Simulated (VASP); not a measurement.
# ZrNbP (Pnma) in VASP: single point with PBEsol

Aim: the single point of ZrNbP with PBEsol.

Everything below comes from runs of VASP 6.6.1. Logs are shortened: lines on timing, memory, paths and dates and some standing lists are left out, and cuts for length are marked.

**1. The cell of the first run**

It takes space group Pnma (No. 62, orthorhombic). Conventional cell: a = 6.953 Å, b = 3.605 Å, c = 8.418 Å, α = 90.00°, β = 90.00°, γ = 90.00°. Within 3.4 Å of P (site symmetry m) lie 4 Nb at 2.58 to 2.72 Å and 5 Zr at 2.74 to 3.07 Å. Within 3.4 Å of Nb (site symmetry m) lie 4 P at 2.58 to 2.72 Å and 2 Nb at 2.84 Å and 6 Zr at 3.04 to 3.38 Å. Within 3.8 Å of Zr (site symmetry m) lie 5 P at 2.74 to 3.07 Å and 6 Nb at 3.04 to 3.38 Å and 6 Zr at 3.39 to 3.74 Å.

**2. Single point, PBEsol**

Contents of INCAR:

```
  ALGO = Normal
  EDIFF = 1E-6
  ENCUT = 520
  GGA = PS
  ISIF = 2
  ISMEAR = 1
  LASPH = T
  LCHARG = T
  LELF = T
  LREAL = F
  LVHAR = T
  LWAVE = F
  NBANDS = 72
  NELM = 80
  PREC = Accurate
  SIGMA = 0.00926
```

Contents of KPOINTS:

```
k-points
0
Gamma
  4 7 3
```

Contents of POSCAR:

```
ZrNbP
1.0
    6.9533378200      0.0000000000      0.0000000000
    0.0000000000      3.6054643500      0.0000000000
    0.0000000000      0.0000000000      8.4184048200
P Nb Zr
4 4 4
Direct
    0.2622000000      0.2500000000      0.6426000000
    0.2378000000      0.7500000000      0.1426000000
    0.7622000000      0.2500000000      0.8574000000
    0.7378000000      0.7500000000      0.3574000000
    0.1399400000      0.2500000000      0.9396500000
    0.3600600000      0.7500000000      0.4396500000
    0.6399400000      0.2500000000      0.5603500000
    0.8600600000      0.7500000000      0.0603500000
    0.0332000000      0.2500000000      0.3314100000
    0.4668000000      0.7500000000      0.8314100000
    0.5332000000      0.2500000000      0.1685900000
    0.9668000000      0.7500000000      0.6685900000
```

Potentials or basis: VASP PAW PBE potentials, release 64 (P, Nb_sv, Zr_sv).

On the command line:

```bash
cat potpaw_PBE.64/P/POTCAR potpaw_PBE.64/Nb_sv/POTCAR potpaw_PBE.64/Zr_sv/POTCAR > POTCAR
mpirun -np 1 vasp_std > vasp.out
```

OUTCAR:

```text
EDIFF = 1E-6
   ENCUT = 520
   GGA = PS
   ISIF = 2
   ISMEAR = 1
   LASPH = T
   LREAL = F
   NELM = 80
   PREC = Accurate

 ion  position               nearest neighbor table
   1  0.262  0.250  0.643-   6 2.58   6 2.58   5 2.64   7 2.72  12 2.74  12 2.74  10 2.79  10 2.79
                             9 3.07
   2  0.238  0.750  0.143-   5 2.58   5 2.58   6 2.64   8 2.72  11 2.74  11 2.74   9 2.79   9 2.79
                            10 3.07
   3  0.762  0.250  0.857-   8 2.58   8 2.58   7 2.64   5 2.72  10 2.74  10 2.74  12 2.79  12 2.79
                            11 3.07
   4  0.738  0.750  0.357-   7 2.58   7 2.58   8 2.64   6 2.72   9 2.74   9 2.74  11 2.79  11 2.79
                            12 3.07
   5  0.140  0.250  0.940-   2 2.58   2 2.58   1 2.64   3 2.72   8 2.84   8 2.84  10 3.04  10 3.04
                            12 3.15  12 3.15  11 3.35   9 3.38
   6  0.360  0.750  0.440-   1 2.58   1 2.58   2 2.64   4 2.72   7 2.84   7 2.84   9 3.04   9 3.04
                            11 3.15  11 3.15  12 3.35  10 3.38
   7  0.640  0.250  0.560-   4 2.58   4 2.58   3 2.64   1 2.72   6 2.84   6 2.84  12 3.04  12 3.04
                            10 3.15  10 3.15   9 3.35  11 3.38
   8  0.860  0.750  0.060-   3 2.58   3 2.58   4 2.64   2 2.72   5 2.84   5 2.84  11 3.04  11 3.04
                             9 3.15   9 3.15  10 3.35  12 3.38
   9  0.033  0.250  0.331-   4 2.74   4 2.74   2 2.79   2 2.79   6 3.04   6 3.04   1 3.07   8 3.15
                             8 3.15   7 3.35   5 3.38  12 3.39  12 3.39  11 3.74  11 3.74
  10  0.467  0.750  0.831-   3 2.74   3 2.74   1 2.79   1 2.79   5 3.04   5 3.04   2 3.07   7 3.15
                             7 3.15   8 3.35   6 3.38  11 3.39  11 3.39  12 3.74  12 3.74
  11  0.533  0.250  0.169-   2 2.74   2 2.74   4 2.79   4 2.79   8 3.04   8 3.04   3 3.07   6 3.15
                             6 3.15   5 3.35   7 3.38  10 3.39  10 3.39   9 3.74   9 3.74
  12  0.967  0.750  0.669-   1 2.74   1 2.74   3 2.79   3 2.79   7 3.04   7 3.04   4 3.07   5 3.15
                             5 3.15   6 3.35   8 3.38   9 3.39   9 3.39  10 3.74  10 3.74

  LATTYP: Found a simple orthorhombic cell.
 ALAT       =     3.6054643500
 B/A-ratio  =     1.9285554217
 C/A-ratio  =     2.3349016944

  Lattice vectors:

 A1 = (   0.0000000000,  -3.6054643500,   0.0000000000)
 A2 = (   6.9533378200,   0.0000000000,   0.0000000000)
 A3 = (   0.0000000000,   0.0000000000,   8.4184048200)

Analysis of symmetry for initial positions (statically):
=====================================================================
 Subroutine PRICEL returns:
 Original cell was already a primitive cell.

 Routine SETGRP: Setting up the symmetry group for a
 simple orthorhombic supercell.

 Subroutine GETGRP returns: Found  8 space group operations
 (whereof  2 operations were pure point group operations)
 out of a pool of  8 trial point group operations.

The static configuration has the point symmetry S_2 .
 The point group associated with its full space group is D_2h.

Analysis of symmetry for dynamics (positions and initial velocities):
=====================================================================
 Subroutine PRICEL returns:
 Original cell was already a primitive cell.

 Routine SETGRP: Setting up the symmetry group for a
 simple orthorhombic supercell.

 Subroutine GETGRP returns: Found  8 space group operations
 (whereof  2 operations were pure point group operations)
 out of a pool of  8 trial point group operations.

The dynamic configuration has the point symmetry S_2 .
 The point group associated with its full space group is D_2h.

 Subroutine INISYM returns: Found  8 space group operations
 (whereof  2 operations are pure point group operations),
 and found     1 'primitive' translations

----------------------------------------------------------------------------------------

                                     Primitive cell

  volume of cell :     211.0495

  direct lattice vectors                    reciprocal lattice vectors
     6.953337820  0.000000000  0.000000000     0.143815823  0.000000000  0.000000000
     0.000000000  3.605464350  0.000000000     0.000000000  0.277356785  0.000000000
     0.000000000  0.000000000  8.418404820     0.000000000  0.000000000  0.118787350

  length of vectors
     6.953337820  3.605464350  8.418404820     0.143815823  0.277356785  0.118787350

  position of ions in fractional coordinates (direct lattice)
     0.262200000  0.250000000  0.642600000
     0.237800000  0.750000000  0.142600000
     0.762200000  0.250000000  0.857400000
     0.737800000  0.750000000  0.357400000
     0.139940000  0.250000000  0.939650000
[... 38 lines left out ...]
  Length of vectors
     0.035953956  0.039622398  0.039595783

  Shift w.r.t. Gamma in fractional coordinates (k-lattice)
     0.000000000  0.000000000  0.000000000

 Subroutine IBZKPT returns following result:
 ===========================================

 Found     24 irreducible k-points:

 Following reciprocal coordinates:
            Coordinates               Weight
  0.000000  0.000000  0.000000      1.000000
  0.250000  0.000000  0.000000      2.000000
  0.500000  0.000000  0.000000      1.000000
  0.000000  0.142857  0.000000      2.000000
  0.250000  0.142857  0.000000      4.000000
  0.500000  0.142857  0.000000      2.000000
[... 16 lines left out ...]
  0.250000  0.428571  0.333333      8.000000
  0.500000  0.428571  0.333333      4.000000
   k-points           NKPTS =     24   k-points in BZ     NKDIM =     24   number of bands    NBANDS=     72
   number of dos      NEDOS =    301   number of ions     NIONS =     12
   total plane-waves  NPLWV =  96768
   dimension x,y,z NGX =    54 NGY =   28 NGZ =   64
   dimension x,y,z NGXF=   108 NGYF=   56 NGZF=  128
   ions per type =               4   4   4
   NGX,Y,Z   is equivalent  to a cutoff of  12.91, 12.91, 12.64 a.u.
   NGXF,Y,Z  is equivalent  to a cutoff of  25.82, 25.82, 25.28 a.u.
 SYSTEM =  unknown system
   PREC   = accura    normal or accurate (medium, high low for compatibility)
   ISTART =      0    job   : 0-new  1-cont  2-samecut
   ICHARG =      2    charge: 1-file 2-atom 10-const
   ISPIN  =      1    spin polarized calculation?
   LNONCOLLINEAR =      F non collinear calculations
   LSORBIT =      F    spin-orbit coupling
   LASPH  =      T    aspherical Exc in radial PAW
   ENCUT  =  520.0 eV  38.22 Ry    6.18 a.u.  12.93  6.70 15.65*2*pi/ulx,y,z
   NELM   =     80;   NELMIN=  2; NELMDL= -5     # of ELM steps
   EDIFF  = 0.1E-05   stopping-criterion for ELM
   LREAL  =      F    real-space projection
   EDIFFG = 0.1E-04   stopping-criterion for IOM
   NSW    =      0    number of steps for IOM
   IBRION =     -1    ionic relax: 0-MD 1-quasi-New 2-CG
   NFREE  =      0    steps in history (QN), initial steepest desc. (CG)
   ISIF   =      2    stress and relaxation
   ISYM   =      2    0-nonsym 1-usesym 2-fastsym
   POTIM  = 0.5000    time-step for ionic-motion
   TEBEG  =    0.0;   TEEND  =   0.0 temperature during run
   PSTRESS=    0.0 pullay stress
   NELECT =     120.0000    total number of electrons
   NUPDOWN=      -1.0000    fix difference up-down
   EMIN   =  10.00;   EMAX   =-10.00  energy-range for DOS
   EFERMI =   0.00;   METHOD = LEGACY
   ISMEAR =     1;   SIGMA  =   0.01  broadening in eV -4-tet -1-fermi 0-gaus
   EFERMI_NEDOS =   21; number of points for ismear=-14 and -15
   IALGO  =     38    algorithm
   IMIX   =      4    mixing-type and parameters
     AMIX     =   0.40;   BMIX     =  1.00
     AMIX_MAG =   1.60;   BMIX_MAG =  1.00
  volume/ion in A,a.u.               =      17.59       118.69
  Fermi-wavevector in a.u.,A,eV,Ry     =   1.356252  2.562945 25.026830  1.839420
  Thomas-Fermi vector in A             =   2.483271
   LORBIT       =      0    0 simple, 1 ext, 2 COOP (PROOUT), +10 PAW based schemes
   GGA     = PS    functional components
   LHFCALC =     F    Hartree Fock is set to
   AEXX    =    0.0000 exact exchange contribution
   IVDW    =     0    specifies the selected vdW correction
   LEPSILON=     F    determine dielectric tensor
   LRPA    =     F    only Hartree local field effects (RPA)
 non-spin polarized calculation
 Methfessel and Paxton  Order N= 1 SIGMA  =   0.01
  energy-cutoff  :      520.00
  volume of cell :      211.05
 maximum number of plane-waves:      5714
 NGX is ok and might be reduce to    54
   NGX = 25   NGY = 13   NGZ = 31

 number of electron     119.9999996 magnetization

 Free energy of the ion-electron system (eV)
  ---------------------------------------------------
  ext. energy  EPLUGINS =         0.00000000
  ---------------------------------------------------
  free energy    TOTEN  =      -117.04846533 eV

  energy without entropy =     -117.04857142  energy(sigma->0) =     -117.04850069

 E-fermi :  10.7897     XC(G=0): -12.0012

 val. band max:       10.7844824189   @ k =   0.2500   0.0000   0.0000
 cond. band min:      10.8535243405   @ k =   0.0000   0.1429   0.0000
 fundamental gap:      0.0690419216
 Fermi energy:        10.7897061387

 k-point     1 :       0.0000    0.0000    0.0000
  band No.  band energies     occupation
      1     -44.0217      2.00000
      2     -44.0209      2.00000
      3     -43.9063      2.00000
      4     -43.9062      2.00000
      5     -38.0693      2.00000
      6     -38.0627      2.00000
[... 1789 lines left out ...]
     71      13.4501      0.00000
     72      13.4640      0.00000

------------------------ aborting loop because EDIFF is reached ----------------------------------------

  FORCE on cell =-STRESS in cart. coord.  units (eV):
  Direction    XX          YY          ZZ          XY          YZ          ZX
  --------------------------------------------------------------------------------------
  -------------------------------------------------------------------------------------
  Total      -11.5949667    -11.8823090    -13.3325426     -0.0000000      0.0000000      0.0000000
  in kB      -88.0229151    -90.2042671   -101.2136811     -0.0000000      0.0000000      0.0000000
  external PRESSURE =     -93.1469544 kB  Pullay stress =       0.0000000 kB

 VOLUME and BASIS-vectors are now :
 -----------------------------------------------------------------------------
  energy-cutoff  :      520.00
  volume of cell :      211.05
      direct lattice vectors                 reciprocal lattice vectors
     6.953337820  0.000000000  0.000000000     0.143815823  0.000000000  0.000000000
     0.000000000  3.605464350  0.000000000     0.000000000  0.277356785  0.000000000
     0.000000000  0.000000000  8.418404820     0.000000000  0.000000000  0.118787350

 POSITION                                       TOTAL-FORCE (eV/Angst)
 -----------------------------------------------------------------------------------
      1.82317      0.90137      5.40967         0.092825      0.000000     -0.047329
      1.65350      2.70410      1.20046        -0.092825      0.000000     -0.047329
      5.29983      0.90137      7.21794         0.092825      0.000000      0.047329
      5.13017      2.70410      3.00874        -0.092825      0.000000      0.047329
      0.97305      0.90137      7.91035        -0.250319     -0.000000      0.192228
      2.50362      2.70410      3.70115         0.250319      0.000000      0.192228
      4.44972      0.90137      4.71725        -0.250319     -0.000000     -0.192228
      5.98029      2.70410      0.50805         0.250319      0.000000     -0.192228
      0.23085      0.90137      2.78994         0.000661      0.000000     -0.129817
      3.24582      2.70410      6.99915        -0.000661      0.000000     -0.129817
      3.70752      0.90137      1.41926         0.000661      0.000000      0.129817
      6.72249      2.70410      5.62846        -0.000661      0.000000      0.129817
 -----------------------------------------------------------------------------------
    total drift:                                0.000000      0.000000      0.000000

  FREE ENERGIE OF THE ION-ELECTRON SYSTEM (eV)
  ---------------------------------------------------
  free  energy   TOTEN  =      -117.0484653310 eV

  energy  without entropy=     -117.0485714154  energy(sigma->0) =     -117.04850069
```

Run time: 4 min. Hardware: 1 thread of Intel Xeon 6975P-C (Granite Rapids), shared host; peak memory 0.46 GiB.

What came out:

| Property | Result |
| --- | --- |
| Free energy | -117.0485 eV |
| Pressure | -9.3 GPa |
| Largest force | 0.316 eV/Å |
| Band gap on the k mesh | zero (bands 60 and 61 overlap by 0.42 eV) |

Forces in eV/Å, atoms in the order of the input:
```
P    0.093  0.000 -0.047
P   -0.093  0.000 -0.047
P    0.093  0.000  0.047
P   -0.093  0.000  0.047
Nb  -0.250  0.000  0.192
Nb   0.250  0.000  0.192
Nb  -0.250  0.000 -0.192
Nb   0.250  0.000 -0.192
Zr   0.001  0.000 -0.130
Zr  -0.001  0.000 -0.130
Zr   0.001  0.000  0.130
Zr  -0.001  0.000  0.130
```

Stress tensor (GPa, compression positive):
```
 -8.80   0.00   0.00
  0.00  -9.02   0.00
  0.00   0.00 -10.12
```

Levels at points of the mesh, in eV from the Fermi level:
```
           k point  band 57  band 58  band 59  band 60  band 61  band 62  band 63  band 64
(0.00, 0.00, 0.00)    -0.86    -0.77    -0.38    -0.22     0.43     0.47     0.48     0.50
(0.50, 0.00, 0.00)    -0.74    -0.74    -0.27    -0.27     0.42     0.42     0.65     0.65
```

Caveat: the cell stands under tension; the PAW data sets were made with another functional, which shifts forces and pressure a little.
